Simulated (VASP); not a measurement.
A run of VASP 6.6.1:

INCAR

```
SYSTEM = YSb
PREC = Accurate
ENCUT = 630
EDIFF = 1E-6
ISMEAR = -1
SIGMA = 0.05
LREAL = .FALSE.
LASPH = .TRUE.
NELM = 80
ALGO = Normal
ISIF = 3
LWAVE = .FALSE.
LCHARG = .FALSE.
GGA = PE
IBRION = 2
NSW = 40
EDIFFG = -0.005
```

KPOINTS

```
Automatic mesh
0
G
  8 8 8
  0 0 0
```

The input POSCAR:

```
YSb
1.0
    0.0000000000      3.0950000000      3.0950000000
    3.0950000000      0.0000000000      3.0950000000
    3.0950000000      3.0950000000      0.0000000000
Sb Y
1 1
Direct
    0.0000000000      0.0000000000      0.0000000000
    0.5000000000      0.5000000000      0.5000000000
```

Potentials or basis: VASP PAW PBE potentials, release 64 (Sb_d_GW, Y_sv_GW).

Launch:

```sh
$ cat potpaw_PBE.64/Sb_d_GW/POTCAR potpaw_PBE.64/Y_sv_GW/POTCAR > POTCAR
$ mpirun -np 1 vasp_std > vasp.out
```

Hardware: 1 thread of AMD EPYC 9R45 96-Core Processor (Zen 5), on a shared host.

Problem. Estimate the wall time of this run.

Solution. Wall time 2.1 min on 1 thread of AMD EPYC 9R45 96-Core Processor (Zen 5), on a shared host, peak memory 0.23 GiB. Counts: scf iterations 49, k points 29, ion steps 6.
